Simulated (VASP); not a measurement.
# CuRh2O4: magnetic orders

Wanted: the lowest of several collinear orders of CuRh2O4. The start is a cell from a database of measured crystal structures.

Main program and level: VASP 6.6.1; PBE, DFT+U (Cu d 6 eV, Rh d 2 eV), spin-polarised, from parallel moments; plane waves and PAW (Cu, Rh_pv, O), in the first sound run; inputs show where later runs differ.

### Step 1. Set-up

It takes space group I4_1/amd (No. 141, tetragonal). The conventional cell has a = 6.176 Å, b = 6.176 Å, c = 7.901 Å, α = 90.00°, β = 90.00°, γ = 90.00°. Nearest to Cu lie 4 O at 1.96 Å. Rh has 6 O at 2.05 Å nearest. Nearest to O lie 1 Cu at 1.96 Å and 3 Rh at 2.05 Å. Farther neighbours and most contacts between anions are not listed.

### Step 2. Magnetic order, start order ferro

Each run starts from other signs of the moments at the same geometry and cutoff; gentle mixing helps it keep them. Any wave vector in a name is a fraction of the reciprocal vectors of the first cell as typed.

Contents of INCAR:

```
SYSTEM = CuRh2O4
PREC = Normal
ENCUT = 480
EDIFF = 1E-06
NELM = 150
ISMEAR = -1
SIGMA = 0.1
LREAL = .FALSE.
ALGO = Normal
GGA = PE
NBANDS = 87
ISPIN = 2
MAGMOM = 1 1 1 1 1 1 0 0 0 0 0 0 0 0
LDAU = .TRUE.
LDAUTYPE = 2
LDAUL = 2 2 -1
LDAUU = 6 2 0
LDAUJ = 0 0 0
LDAUPRINT = 1
LASPH = .TRUE.
LMAXMIX = 4
LORBIT = 11
LWAVE = .FALSE.
LCHARG = .TRUE.
KPAR = 4
AMIX = 0.2
BMIX = 1E-04
AMIX_MAG = 0.8
BMIX_MAG = 1E-04
```

Contents of POSCAR:

```
CuRh2O4
1.0
   -3.0878000000      3.0878000000      3.9503000000
    3.0878000000     -3.0878000000      3.9503000000
    3.0878000000      3.0878000000     -3.9503000000
Cu Rh O
2 4 8
Direct
    0.0000000000      0.0000000000      0.0000000000
    0.7500000000      0.2500000000      0.5000000000
    0.8750000000      0.6250000000      0.2500000000
    0.3750000000      0.6250000000      0.2500000000
    0.3750000000      0.6250000000      0.7500000000
    0.3750000000      0.1250000000      0.7500000000
    0.5856000000      0.3663000000      0.2193000000
    0.1163000000      0.3970000000      0.2807000000
    0.1470000000      0.3663000000      0.7807000000
    0.1163000000      0.8356000000      0.7193000000
    0.1644000000      0.8837000000      0.2807000000
    0.6337000000      0.4144000000      0.7807000000
    0.6030000000      0.8837000000      0.7193000000
    0.6337000000      0.8530000000      0.2193000000
```

Contents of KPOINTS:

```
Automatic mesh
0
Gamma
6 6 6
0 0 0
```

The projector-augmented-wave data sets are Cu, Rh_pv and O (PBE family, release 64).

Command:

```sh
mpirun -np 4 vasp_std
```

The log of the run:

```text
[banner, memory and clock lines left out]
running    4 mpi-ranks, on    1 nodes
 distrk:  each k-point on    1 cores,    4 groups
 distr:  one band on    1 cores,    1 groups

 POSCAR found type information on POSCAR CuRhO
 POSCAR found :  3 types and      14 ions
 LDA part: xc-table for (Slater+PW92), standard interpolation
 POSCAR, INCAR and KPOINTS ok, starting setup
 FFT: planning ... GRIDC
 FFT: planning ... GRID_SOFT
 FFT: planning ... GRID
 WAVECAR not read
 entering main loop
       N       E                     dE             d eps       ncg     rms          rms(c)
DAV:   1     0.187067166124E+04    0.18707E+04   -0.64442E+04 10884   0.183E+03
DAV:   2     0.173086070100E+03   -0.16976E+04   -0.15715E+04 11138   0.567E+02
DAV:   3    -0.686111518328E+02   -0.24170E+03   -0.21873E+03 10860   0.199E+02
DAV:   4    -0.852357863352E+02   -0.16625E+02   -0.15961E+02 12808   0.570E+01
DAV:   5    -0.858159952950E+02   -0.58021E+00   -0.57766E+00 12514   0.112E+01    0.511E+01
DAV:   6    -0.760939965135E+02    0.97220E+01   -0.23467E+01 14594   0.347E+01    0.347E+01
DAV:   7    -0.757246048536E+02    0.36939E+00   -0.13911E+01 15432   0.676E+01    0.276E+01
DAV:   8    -0.755014235709E+02    0.22318E+00   -0.36610E+00 15489   0.245E+01    0.196E+01
DAV:   9    -0.771608359752E+02   -0.16594E+01   -0.51646E+00 13368   0.542E+01    0.133E+01
DAV:  10    -0.759896650929E+02    0.11712E+01   -0.41541E+00 14330   0.545E+01    0.277E+00
DAV:  11    -0.760490318513E+02   -0.59367E-01   -0.57876E-01 14931   0.546E+00    0.154E+00
DAV:  12    -0.760866882578E+02   -0.37656E-01   -0.37463E-02 16593   0.326E+00    0.973E-01
DAV:  13    -0.761275844471E+02   -0.40896E-01   -0.17686E-02 15052   0.175E+00    0.108E+00
DAV:  14    -0.761393492570E+02   -0.11765E-01   -0.29711E-02 15697   0.600E+00    0.768E-01
DAV:  15    -0.761349678855E+02    0.43814E-02   -0.30435E-02 16521   0.314E+00    0.239E-01
DAV:  16    -0.761357656462E+02   -0.79776E-03   -0.92072E-03 15749   0.663E-01    0.154E-01
DAV:  17    -0.761356276447E+02    0.13800E-03   -0.62388E-04 16761   0.689E-01    0.925E-02
DAV:  18    -0.761357094189E+02   -0.81774E-04   -0.34205E-04 15178   0.120E-01    0.298E-02
DAV:  19    -0.761357910329E+02   -0.81614E-04   -0.10554E-04 15416   0.368E-01    0.224E-02
DAV:  20    -0.761358049345E+02   -0.13902E-04   -0.93083E-05 15512   0.200E-01    0.851E-03
DAV:  21    -0.761358099670E+02   -0.50325E-05   -0.26983E-05 10453   0.217E-02    0.613E-03
DAV:  22    -0.761358101887E+02   -0.22169E-06   -0.25030E-07  6592   0.183E-02
   1 F= -.76135810E+02 E0= -.76104276E+02  d E =-.630677E-01  mag=     1.9274
```

It took 3.3 min on 4 MPI ranks of Intel Xeon Platinum 8488C (Sapphire Rapids), shared host; peak memory 2.1 GiB; 13 min of CPU time.

Lines that name or quote the potential files are left out of all logs, and their timing lines are given in words.

OUTCAR, selected parts (step 2):

```text
ion  position               nearest neighbor table
   1  0.000  0.000  0.000-   8 1.96  13 1.96  11 1.96  10 1.96
   2  0.750  0.250  0.500-   9 1.96  14 1.96  12 1.96   7 1.96
   3  0.875  0.625  0.250-   7 2.05  11 2.05  10 2.05  12 2.05   8 2.05  14 2.05   4 2.94   6 2.94
                             4 2.94   6 2.94   5 3.09   5 3.09
   4  0.375  0.625  0.250-   8 2.05  14 2.05  13 2.05   9 2.05   7 2.05  11 2.05   3 2.94   5 2.94
                             5 2.94   3 2.94   6 3.09   6 3.09
   5  0.375  0.625  0.750-   9 2.05  13 2.05   8 2.05  14 2.05  10 2.05  12 2.05   4 2.94   6 2.94
                             4 2.94   6 2.94   3 3.09   3 3.09
   6  0.375  0.125  0.750-  10 2.05  12 2.05  11 2.05   7 2.05   9 2.05  13 2.05   3 2.94   5 2.94
                             5 2.94   3 2.94   4 3.09   4 3.09
   7  0.586  0.366  0.219-   2 1.96   3 2.05   4 2.05   6 2.05
   8  0.116  0.397  0.281-   1 1.96   4 2.05   5 2.05   3 2.05
   9  0.147  0.366  0.781-   2 1.96   5 2.05   4 2.05   6 2.05
  10  0.116  0.836  0.719-   1 1.96   6 2.05   5 2.05   3 2.05
  11  0.164  0.884  0.281-   1 1.96   3 2.05   4 2.05   6 2.05
  12  0.634  0.414  0.781-   2 1.96   6 2.05   5 2.05   3 2.05
  13  0.603  0.884  0.719-   1 1.96   5 2.05   4 2.05   6 2.05
  14  0.634  0.853  0.219-   2 1.96   4 2.05   5 2.05   3 2.05

  LATTYP: Found a body centered tetragonal cell.
 ALAT       =     6.1756000000
 C/A-ratio  =     1.2793250858

 Subroutine GETGRP returns: Found 16 space group operations
 (whereof  8 operations were pure point group operations)

The static configuration has the point symmetry D_2d.
 The point group associated with its full space group is D_4h.

 Found     30 irreducible k-points:

   k-points           NKPTS =     30   k-points in BZ     NKDIM =     30   number of bands    NBANDS=     87

   dimension x,y,z NGX =    32 NGY =   32 NGZ =   32
   dimension x,y,z NGXF=    64 NGYF=   64 NGZF=   64

   ENCUT  =  480.0 eV  35.28 Ry    5.94 a.u.  10.52 10.52 10.52*2*pi/ulx,y,z

   NELECT =     130.0000    total number of electrons

 k-points in reciprocal lattice and weights: Automatic mesh
   0.00000000  0.00000000  0.00000000       0.005
   0.16666667  0.00000000 -0.00000000       0.037
   0.33333333  0.00000000  0.00000000       0.037
   0.50000000 -0.00000000  0.00000000       0.019
   0.16666667  0.16666667 -0.00000000       0.037
   0.33333333  0.16666667 -0.00000000       0.074
   0.50000000  0.16666667  0.00000000       0.074
  -0.33333333  0.16666667  0.00000000       0.074
  -0.16666667  0.16666667  0.00000000       0.019
[...]
-0.33333333 -0.33333333  0.33333333       0.009
   0.50000000  0.50000000  0.50000000       0.005

atom =   1  type =  1  l = 2

 onsite density matrix

spin component  1

  0.9747 -0.0000  0.0000  0.0000  0.0000
 -0.0000  0.9801  0.0000  0.0000 -0.0000
  0.0000  0.0000  0.9729  0.0000 -0.0000
  0.0000  0.0000  0.0000  0.9801  0.0000
  0.0000 -0.0000 -0.0000  0.0000  0.9997

spin component  2

  0.9737 -0.0000 -0.0000  0.0000 -0.0000
 -0.0000  0.9778  0.0000 -0.0000 -0.0000
 -0.0000  0.0000  0.9706  0.0000 -0.0000
  0.0000 -0.0000  0.0000  0.9778  0.0000
 -0.0000 -0.0000 -0.0000  0.0000  0.4049

 occupancies and eigenvectors

  o =  0.4049  v =  0.0000  0.0000  0.0000  0.0000  0.0000  0.0000  0.0000 -0.0000 -0.0000 -1.0000      0.0000  0.0000  0.0000  0.0000  0.0000  0.0000  0.0000  0.0000  0.0000  0.0000
  o =  0.9706  v =  0.0000  0.0000  0.0000  0.0000  0.0000  0.0000  0.0000  1.0000  0.0000 -0.0000      0.0000  0.0000  0.0000  0.0000  0.0000  0.0000  0.0000  0.0000  0.0000  0.0000
  o =  0.9729  v =  0.0000 -0.0000  1.0000  0.0000 -0.0000  0.0000  0.0000  0.0000  0.0000  0.0000      0.0000  0.0000  0.0000  0.0000  0.0000  0.0000  0.0000  0.0000  0.0000  0.0000
  o =  0.9737  v =  0.0000  0.0000  0.0000  0.0000  0.0000  1.0000  0.0000  0.0000  0.0000  0.0000      0.0000  0.0000  0.0000  0.0000  0.0000  0.0000  0.0000  0.0000  0.0000  0.0000
  o =  0.9747  v =  1.0000  0.0000  0.0000  0.0000  0.0000  0.0000  0.0000  0.0000  0.0000  0.0000      0.0000  0.0000  0.0000  0.0000  0.0000  0.0000  0.0000  0.0000  0.0000  0.0000
  o =  0.9778  v =  0.0000  0.0000  0.0000  0.0000  0.0000  0.0000 -0.2023  0.0000 -0.9793  0.0000      0.0000  0.0000  0.0000  0.0000  0.0000  0.0000  0.0000  0.0000  0.0000  0.0000
  o =  0.9778  v =  0.0000  0.0000  0.0000  0.0000  0.0000  0.0000  0.9793 -0.0000 -0.2023  0.0000      0.0000  0.0000  0.0000  0.0000  0.0000  0.0000  0.0000  0.0000  0.0000  0.0000
  o =  0.9801  v =  0.0000 -0.3024  0.0000 -0.9532  0.0000  0.0000  0.0000  0.0000  0.0000  0.0000      0.0000  0.0000  0.0000  0.0000  0.0000  0.0000  0.0000  0.0000  0.0000  0.0000
  o =  0.9801  v =  0.0000  0.9532  0.0000 -0.3024  0.0000  0.0000  0.0000  0.0000  0.0000  0.0000      0.0000  0.0000  0.0000  0.0000  0.0000  0.0000  0.0000  0.0000  0.0000  0.0000
  o =  0.9997  v =  0.0000 -0.0000  0.0000  0.0000  1.0000  0.0000  0.0000  0.0000  0.0000  0.0000      0.0000  0.0000  0.0000  0.0000  0.0000  0.0000  0.0000  0.0000  0.0000  0.0000

atom =   2  type =  1  l = 2

 onsite density matrix

spin component  1

  0.9747  0.0000  0.0000  0.0000 -0.0000
  0.0000  0.9801 -0.0000  0.0000 -0.0000
  0.0000 -0.0000  0.9729 -0.0000 -0.0000
  0.0000  0.0000 -0.0000  0.9801  0.0000
 -0.0000 -0.0000 -0.0000  0.0000  0.9997

spin component  2

  0.9737  0.0000 -0.0000  0.0000  0.0000
  0.0000  0.9778  0.0000 -0.0000 -0.0000
 -0.0000  0.0000  0.9706  0.0000 -0.0000
  0.0000 -0.0000  0.0000  0.9778  0.0000
  0.0000 -0.0000 -0.0000  0.0000  0.4049

 occupancies and eigenvectors

  o =  0.4049  v =  0.0000  0.0000  0.0000  0.0000  0.0000  0.0000 -0.0000 -0.0000 -0.0000 -1.0000      0.0000  0.0000  0.0000  0.0000  0.0000  0.0000  0.0000  0.0000  0.0000  0.0000
  o =  0.9706  v =  0.0000  0.0000  0.0000  0.0000  0.0000  0.0000 -0.0000  1.0000 -0.0000 -0.0000      0.0000  0.0000  0.0000  0.0000  0.0000  0.0000  0.0000  0.0000  0.0000  0.0000
  o =  0.9729  v =  0.0000 -0.0000 -1.0000  0.0000 -0.0000  0.0000  0.0000  0.0000  0.0000  0.0000      0.0000  0.0000  0.0000  0.0000  0.0000  0.0000  0.0000  0.0000  0.0000  0.0000
  o =  0.9737  v =  0.0000  0.0000  0.0000  0.0000  0.0000  1.0000  0.0000  0.0000  0.0000  0.0000      0.0000  0.0000  0.0000  0.0000  0.0000  0.0000  0.0000  0.0000  0.0000  0.0000
  o =  0.9747  v =  1.0000  0.0000  0.0000  0.0000  0.0000  0.0000  0.0000  0.0000  0.0000  0.0000      0.0000  0.0000  0.0000  0.0000  0.0000  0.0000  0.0000  0.0000  0.0000  0.0000
  o =  0.9778  v =  0.0000  0.0000  0.0000  0.0000  0.0000  0.0000 -0.8461 -0.0000 -0.5330  0.0000      0.0000  0.0000  0.0000  0.0000  0.0000  0.0000  0.0000  0.0000  0.0000  0.0000
[...]
o =  0.8933  v =  0.0000  0.0000  0.0000  0.0000  0.0000  0.0000 -0.0000  0.0772 -0.9822 -0.1715      0.0000  0.0000  0.0000  0.0000  0.0000  0.0000  0.0000  0.0000  0.0000  0.0000
  o =  0.9074  v =  0.0000  0.0000  0.0000  0.0000  0.0000 -0.1214 -0.9926 -0.0000  0.0000  0.0000      0.0000  0.0000  0.0000  0.0000  0.0000  0.0000  0.0000  0.0000  0.0000  0.0000
  o =  0.9133  v =  0.0000  0.0000  0.0000  0.0000  0.0000  0.0000 -0.0000 -0.0327  0.1694 -0.9850      0.0000  0.0000  0.0000  0.0000  0.0000  0.0000  0.0000  0.0000  0.0000  0.0000
  o =  0.9226  v =  0.0000 -0.0000 -0.0655  0.3277 -0.9425  0.0000  0.0000  0.0000  0.0000  0.0000      0.0000  0.0000  0.0000  0.0000  0.0000  0.0000  0.0000  0.0000  0.0000  0.0000
  o =  0.9268  v =  0.0000  0.0000 -0.1019  0.9374  0.3330  0.0000  0.0000  0.0000  0.0000  0.0000      0.0000  0.0000  0.0000  0.0000  0.0000  0.0000  0.0000  0.0000  0.0000  0.0000
  o =  0.9284  v = -0.0894 -0.9960 -0.0000 -0.0000  0.0000  0.0000  0.0000  0.0000  0.0000  0.0000      0.0000  0.0000  0.0000  0.0000  0.0000  0.0000  0.0000  0.0000  0.0000  0.0000

 average (electrostatic) potential at core
       1 -64.1686       2 -64.1686       3 -75.8621       4 -75.8620       5 -75.8620
       6 -75.8621       7 -69.3968       8 -69.3968       9 -69.3968      10 -69.3968
      11 -69.3968      12 -69.3968      13 -69.3968      14 -69.3968

 E-fermi :   6.5197

 spin component 1
 k-point     1 :       0.0000    0.0000    0.0000
  band No.  band energies     occupation
    ...
     62       5.2029      1.00000
     63       5.6473      0.99984
     64       5.8859      0.99824
     65       5.8859      0.99824
     66       6.2272      0.94907
     67       8.9867      0.00000
     68       8.9867      0.00000
     69       9.2175      0.00000
     70       9.3372      0.00000
     71       9.4023      0.00000
    ...

 k-point     2 :       0.1667    0.0000   -0.0000
  band No.  band energies     occupation
    ...
     62       5.3004      0.99999
     63       5.6473      0.99984
     64       5.8457      0.99882
     65       5.8895      0.99817
     66       6.1940      0.96289
     67       8.8979      0.00000
     68       8.9496      0.00000
     69       9.1587      0.00000
     70       9.2672      0.00000
     71       9.3210      0.00000
    ...

 k-point     3 :       0.3333    0.0000    0.0000
  band No.  band energies     occupation
    ...
     62       5.4952      0.99996
     63       5.6045      0.99989
     64       5.7963      0.99928
     65       5.8652      0.99856
     66       6.1185      0.98222
     67       8.7306      0.00000
     68       8.8755      0.00000
     69       9.0268      0.00000
     70       9.0727      0.00000
     71       9.1794      0.00000
    ...

 k-point     4 :       0.5000   -0.0000    0.0000
  band No.  band energies     occupation
    ...
     62       5.5343      0.99995
     63       5.5641      0.99993
     64       5.7948      0.99929
     65       5.8112      0.99916
     66       6.0782      0.98804
     67       8.6589      0.00000
     68       8.8491      0.00000
     69       8.9520      0.00000
     70       8.9706      0.00000
     71       9.0292      0.00000
    ...

 k-point     5 :       0.1667    0.1667   -0.0000
  band No.  band energies     occupation
    ...
     62       5.4471      0.99998
     63       5.6130      0.99988
     64       5.8483      0.99879
     65       5.8704      0.99849
     66       6.1266      0.98074
     67       8.7342      0.00000
     68       8.9312      0.00000
     69       9.0733      0.00000
     70       9.1848      0.00000
     71       9.2215      0.00000
    ...

 k-point     6 :       0.3333    0.1667   -0.0000
  band No.  band energies     occupation
    ...
     62       5.6190      0.99988
     63       5.6840      0.99977
     64       5.8602      0.99863
     65       5.8846      0.99826
     66       6.0813      0.98768
     67       8.5647      0.00000
     68       8.8556      0.00000
     69       8.9309      0.00000
     70       9.0250      0.00000
     71       9.0436      0.00000
    ...

  Total        3.9111531      3.9111531      4.3575333      0.0000000     -0.0000000      0.0000000
  in kB       41.5936472     41.5936472     46.3407331      0.0000000     -0.0000000      0.0000000
  external PRESSURE =      43.1760092 kB  Pullay stress =       0.0000000 kB

  energy-cutoff  :      480.00
  volume of cell :      150.66
      direct lattice vectors                 reciprocal lattice vectors
    -3.087800000  3.087800000  3.950300000     0.000000000  0.161927586  0.126572665
     3.087800000 -3.087800000  3.950300000     0.161927586  0.000000000  0.126572665
     3.087800000  3.087800000 -3.950300000     0.161927586  0.161927586  0.000000000

 POSITION                                       TOTAL-FORCE (eV/Angst)
 -----------------------------------------------------------------------------------
      0.00000      0.00000      0.00000        -0.000000     -0.000000      0.000000
     -0.00000      3.08780      1.97515         0.000000     -0.000000      0.000000
      0.00000      1.54390      4.93788         0.000000     -0.000000      0.000000
      1.54390      0.00000      2.96272         0.000000     -0.000000      0.000000
      3.08780      1.54390      0.98758         0.000000     -0.000000      0.000000
      1.54390      3.08780     -0.98757        -0.000000     -0.000000      0.000000
      0.00000      1.35431      2.89399        -0.000000     -0.339744      0.157403
      1.73349      0.00000      0.91884         0.339744     -0.000000      0.157403
      3.08780      1.73349     -1.05631         0.000000      0.339744      0.157403
      4.44211     -0.00000      0.91884        -0.339744     -0.000000      0.157403
      3.08780     -1.35431      3.03146         0.000000      0.339744     -0.157403
      1.73349      3.08780      1.05631         0.339744     -0.000000     -0.157403
      3.08780      1.35431      3.03146         0.000000     -0.339744     -0.157403
      1.35431     -0.00000      5.00661        -0.339744     -0.000000     -0.157403
 -----------------------------------------------------------------------------------
    total drift:                                0.000000     -0.000000      0.000000

  FREE ENERGIE OF THE ION-ELECTRON SYSTEM (eV)
  ---------------------------------------------------
  free  energy   TOTEN  =       -76.1358101887 eV

  energy  without entropy=      -76.0727425246  energy(sigma->0) =      -76.10427636

 total charge
# of ion       s       p       d       tot
------------------------------------------
    1        0.338   0.366   9.191   9.895
    2        0.338   0.366   9.191   9.895
    3        0.328   6.310   7.063  13.701
    4        0.328   6.310   7.063  13.701
    5        0.328   6.310   7.063  13.701
    6        0.328   6.310   7.063  13.701
    7        1.560   3.423   0.000   4.984
    8        1.560   3.423   0.000   4.984
    9        1.560   3.423   0.000   4.984
   10        1.560   3.423   0.000   4.984
   11        1.560   3.423   0.000   4.984
   12        1.560   3.423   0.000   4.984
   13        1.560   3.423   0.000   4.984
   14        1.560   3.423   0.000   4.984
--------------------------------------------------
tot         14.471  53.357  46.636 114.463

 magnetization (x)
# of ion       s       p       d       tot
------------------------------------------
    1       -0.000   0.009   0.603   0.611
    2       -0.000   0.009   0.603   0.611
    3        0.002   0.002   0.066   0.070
    4        0.002   0.002   0.066   0.070
    5        0.002   0.002   0.066   0.070
    6        0.002   0.002   0.066   0.070
    7        0.003   0.046   0.000   0.049
    8        0.003   0.046   0.000   0.049
    9        0.003   0.046   0.000   0.049
   10        0.003   0.046   0.000   0.049
   11        0.003   0.046   0.000   0.049
   12        0.003   0.046   0.000   0.049
   13        0.003   0.046   0.000   0.049
   14        0.003   0.046   0.000   0.049
--------------------------------------------------
tot          0.029   0.398   1.468   1.894

[... 6 further parts left out ...]
```

The magnetic state follows from one typed start and may not be the lowest.

This step gave:

```yaml
electronic_cycles: 22
electrons: 130
free_energy_toten: -76.1358 eV
energy_at_zero_smearing: -76.1043 eV
fermi_energy: 6.520 eV
moment_of_the_cell_from_the_last_line_of_the_log: 1.927 μB
metallic: yes
```

Spin moment in the PAW sphere by atom:

```csv
atom,spin moment in the PAW sphere (μB)
Cu1,0.611
Cu2,0.611
Rh3,0.070
Rh4,0.070
Rh5,0.070
Rh6,0.070
O7,0.049
O8,0.049
O9,0.049
O10,0.049
O11,0.049
O12,0.049
O13,0.049
O14,0.049
```

Force by atom:

```csv
atom,x (eV/Å),y (eV/Å),z (eV/Å),size
Cu1,0.000,0.000,0.000,0.000
Cu2,0.000,0.000,0.000,0.000
Rh3,0.000,0.000,0.000,0.000
Rh4,0.000,0.000,0.000,0.000
Rh5,0.000,0.000,0.000,0.000
Rh6,0.000,0.000,0.000,0.000
O7,0.000,-0.340,0.157,0.374
O8,0.340,0.000,0.157,0.374
O9,0.000,0.340,0.157,0.374
O10,-0.340,0.000,0.157,0.374
O11,0.000,0.340,-0.157,0.374
O12,0.340,0.000,-0.157,0.374
O13,0.000,-0.340,-0.157,0.374
O14,-0.340,0.000,-0.157,0.374
```

Spin density in the ac plane of the conventional cell at fractional y = 0.000, with atoms of Cu and Rh and O within 0.2 Å of it.

Ten even steps from '0' (0.0 e/Å³) to '9' (1.0 e/Å³), each cell a mean:
```
54100000000000025
00000000000000000
00000000000000000
00000000000000000
00000016773000000
00000016873000000
00001000000001000
00001000000000000
00000000000000000
00000000000000000
00000000000000000
00000000000000000
00000000000000000
00000000000000000
00000000000000000
00000000000000000
00000000000000000
00000000000000000
00001000000010000
11000000000000001
97100000000000049
```
Columns run along a (6.2 Å), rows up along c (7.9 Å), edges of the conventional cell, whose origin can differ from the input's. Atoms in or near the plane, at fractional coordinates: Cu at (0.00, 0.00), Cu at (0.50, 0.75), Rh at (0.25, 0.37), Rh at (0.75, 0.38), O at (0.28, 0.12), O at (0.72, 0.12), O at (0.78, 0.63), O at (0.22, 0.63).

(Continued in part 2 of 3.)

[Lines on the potential files, build, host, timing and source positions are cut from VASP's logs without a mark.]

[Logs are printed without paths, hosts, clocks, repeated set-up lines and the standing remarks that a program may print on its own settings, such as how far it seeks lower states.]

[Hosts, paths, dates, database ids (printed as entryN), source tags and the programs' standing remarks are cut or masked in the printed files.]

[Runs that stopped without an error message from VASP are left out.]

[In band tables of VASP the shares of atoms and orbitals are scaled to a sum of 1 inside the atoms' spheres.]
